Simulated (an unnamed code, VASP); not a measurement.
# O in two plane-wave programs, part 2 of 2

Wanted: the spread between two codes on one cell, functional and k mesh. The cell is taken from a series of runs on this material, whose earlier steps may have relaxed, scaled, displaced or heated it; both programs get it as it stands.

VASP 6.6.1 and the unnamed code.

So far: The starting structure; VASP: zone-centre phonons, PBE; the unnamed code: zone-centre phonons, PBE; Comparison.

**5. VASP: zone-centre phonons, RPBE**

Level of this step: RPBE; plane waves and PAW (O) (VASP).

Second derivatives magnify differences that forces hide, and they need a tight electronic threshold. The cell compared in this pair holds 22.18 Å³, against 21.36 Å³ for the pair before.

INCAR

```
SYSTEM = O
PREC = Accurate
ENCUT = 600
EDIFF = 1E-08
NELM = 120
ISMEAR = 1
SIGMA = 0.15
LREAL = .FALSE.
ALGO = Normal
GGA = RP
NBANDS = 12
LORBIT = 11
LWAVE = .FALSE.
LCHARG = .FALSE.
ISIF = 2
IBRION = 8
LASPH = .TRUE.
GGA_COMPAT = .FALSE.
KPAR = 2
```

POSCAR

```
O
1.0
    0.0000000000      2.2300053097      2.2300053097
    2.2300053097      0.0000000000      2.2300053097
    2.2300053097      2.2300053097      0.0000000000
O
2
Direct
    0.2500000000      0.2500000000      0.2500000000
    0.0000000000      0.0000000000      0.0000000000
```

KPOINTS

```
Automatic mesh
0
Gamma
16 16 16
0 0 0
```

PAW data sets: O (PBE family, release 64).

Run with:

```
> mpirun -np 2 vasp_std
```

Numbers of over 12 decimals in the logs are rounded to 6 here.

The program printed:

```text
[banner, memory and clock lines left out]
running    2 mpi-ranks, on    1 nodes
[...]
|                                                                             |
|               ----> ADVICE to this user running VASP <----                  |
|                                                                             |
|     You enforced a specific xc type in the INCAR file but a different       |
|     [... a line on the potential file left out ...]
|     I HOPE YOU KNOW WHAT YOU ARE DOING!                                     |
|                                                                             |

 LDA part: xc-table for (Slater+PW92), standard interpolation
 POSCAR, INCAR and KPOINTS ok, starting setup
[...]
entering main loop
       N       E                     dE             d eps       ncg     rms          rms(c)
DAV:   1     0.421287075751E+02    0.42129E+02   -0.70968E+03  3496   0.105E+03
DAV:   2    -0.403637668550E+01   -0.46165E+02   -0.44069E+02  4448   0.203E+02
[...]
DAV:  14    -0.556006590456E+01   -0.12369E-08   -0.31072E-11  1776   0.711E-05
   1 F= -.55600659E+01 E0= -.55602393E+01  d E =0.520043E-03
 Linear response reoptimize wavefunctions to high precision
DAV:   1    -0.556006590535E+01   -0.78091E-09   -0.10602E-11  1776   0.329E-05
DAV:   2    -0.556006590534E+01    0.77307E-11   -0.84987E-13  1776   0.769E-06
 Linear response DOF=           1
 Linear response progress:
  Degree of freedom:   1/  1
       N       E                     dE             d eps       ncg     rms          rms(c)
RMM:   1    -0.365886958300E+00   -0.36589E+00    0.48075E-02 26711   0.418E+00
RMM:   2    -0.358363094673E+00    0.75239E-02   -0.39054E-03 23454   0.592E-01    0.466E-01
RMM:   3    -0.357636558208E+00    0.72654E-03   -0.42403E-04 25871   0.172E-01    0.212E-01
RMM:   4    -0.358757175956E+00   -0.11206E-02   -0.24612E-04 25261   0.134E-01    0.110E-02
[...]
RMM:  10    -0.359082187103E+00    0.43481E-06    0.71341E-09 26061   0.747E-05    0.889E-06
RMM:  11    -0.359082210895E+00   -0.23792E-07    0.10650E-08 26013   0.283E-05    0.195E-06
RMM:  12    -0.359082213465E+00   -0.25700E-08    0.92376E-09 23359   0.782E-06    0.602E-07
 first order change of Fermi-energy   0.52129E-04
 force on displaced ion       1 direction 1 :  22.532  -0.000  -0.000
 Linear response finished
```

Hardware: 2 MPI ranks of Intel Xeon Platinum 8375C at 2.90GHz (Ice Lake), shared host.

From OUTCAR (step 5):

```text
  Total       -0.0413126     -0.0413126     -0.0413126      0.0000000     -0.0000000      0.0000000
  in kB       -2.9843173     -2.9843173     -2.9843173      0.0000000     -0.0000000      0.0000000
  external PRESSURE =      -2.9843173 kB  Pullay stress =       0.0000000 kB

 POSITION                                       TOTAL-FORCE (eV/Angst)
 -----------------------------------------------------------------------------------
      1.11500      1.11500      1.11500         0.000000     -0.000000     -0.000000
      0.00000      0.00000      0.00000        -0.000000      0.000000      0.000000
 -----------------------------------------------------------------------------------
    total drift:                                0.000000      0.000000      0.000000

[... 1 part as in an earlier step ...]

[... 1 further part left out ...]
```

**6. The unnamed code: zone-centre phonons, RPBE**

The same cell, functional, mesh and smearing now go to the unnamed code, which takes its cutoff from its data sets.

The cell is taken from a series of runs on this material, whose earlier steps may have relaxed, scaled, displaced or heated it; both programs get it as it stands.

input.yaml

```yaml
crystal:
  lattice:
    - [0.0, 2.2300053097, 2.2300053097]
    - [2.2300053097, 0.0, 2.2300053097]
    - [2.2300053097, 2.2300053097, 0.0]
  atoms:
    - { symbol: O, position: [0.25, 0.25, 0.25] }
    - { symbol: O, position: [0.0, 0.0, 0.0] }
kpoints:
  mp_grid: { grid: [16, 16, 16] }
hamiltonian:
  xc: rpbe
scf:
  occupations: { method: methfessel_paxton, width: 0.15 }
output:
  eigenvalues: true
phonons:
  method: dfpt
  qmesh: [2, 2, 2]
  temperatures: { t_max: 1000, t_step: 50 }
  qpath:
    path:
      - [[0.0, 0.0, 0.0], [0.5, 0.0, 0.5], [0.625, 0.25, 0.625]]
      - [[0.375, 0.375, 0.75], [0.0, 0.0, 0.0], [0.5, 0.5, 0.5], [0.5, 0.25, 0.75], [0.5, 0.0, 0.5]]
    npoints: 10
```

Run with:

```
> dft run input.yaml --threads 4 --pin off --max-ram 7168MiB --backend cpu --events-out ev --progress --plain --runs-dir out
```

The program printed:

```text
[...]
Crystal: 2 atoms, lattice volume = 22.179 Å³
Basis set: ecut = 420 eV, 411 PW (Γ), exchange–correlation on 48×48×48 points (8 copies of the dense FFT grid, shifted against one another)
Bands: 10, of which v1, the nominal top of the filled ones, is band 6 counted from 1 (5 counted from 0)
Symmetry: 48 space group operations
k-points: 145 of 4096
[...]
Entropy (-TS):   0.000525 eV (0.262 meV/atom)
Fermi energy:    2.267739 eV
[...]
--- Band table (eV; the first three rows and the last of 145) ---
[...]
ASR residual: 1.288e-5 → 0.000e0 eV/Å²; symmetrization residual: 1.990e-13 eV/Å²
  ASR residual per site (eV/Å²): 1.29e-5 1.29e-5
  Γ frequencies (cm⁻¹): -882.57 -882.57 -882.57 0.00 0.00 0.00
--- Phonons (arbitrary-q DFPT): 3 irreducible q on the 2×2×2 mesh ---
[...]
interpolated dispersion: 62 rows × 6 modes
[...]
[key lines of the parts left out:]
SCF converged after 6 iterations
Free energy (F): -1129.698841 eV
```

It took 21 s on 4 threads of Arm Neoverse V2, shared host.

**7. Side by side**

What differs besides the data sets and the points named for the pairs above, as far as they apply: the unnamed code makes its cores anew for this functional, VASP keeps those of its PBE data sets. Total energies have different zeros and are not compared.

The two programs side by side:

```csv
quantity,unnamed code,VASP,difference
"optical mode 1 to 3 (imaginary, printed as negative) (cm⁻¹)",-882.6,-875.2,-7.4
```

Modes are paired by rising frequency, not by their patterns, so a pair may set unlike modes beside each other; they are those without the splitting of longitudinal modes.

**8. What came out**

```yaml
r_m_s_difference_of_the_optical_zone_centre_modes_each_program_s_sorted_by_frequency_zone_centre_phonons_pbe: 7.7 cm⁻¹
r_m_s_difference_of_the_optical_zone_centre_modes_each_program_s_sorted_by_frequency_zone_centre_phonons_rpbe: 7.4 cm⁻¹
```

In words: The r.m.s. difference of the optical zone-centre modes, each program's sorted by frequency is 7.7 cm⁻¹ (zone-centre phonons, PBE). Such differences can come from data sets, numerical settings and the points named under the comparisons, not from the functional's error against experiment.

[Lines on the potential files, build, host, timing and source positions are cut from VASP's logs without a mark.]

[Logs are printed without paths, hosts, clocks, repeated set-up lines and the standing remarks that a program may print on its own settings, such as how far it seeks lower states.]

[Hosts, paths, dates, database ids (printed as entryN), source tags and the programs' standing remarks are cut or masked in the printed files.]

[VASP runs that did not converge can be left out without a line of their own.]
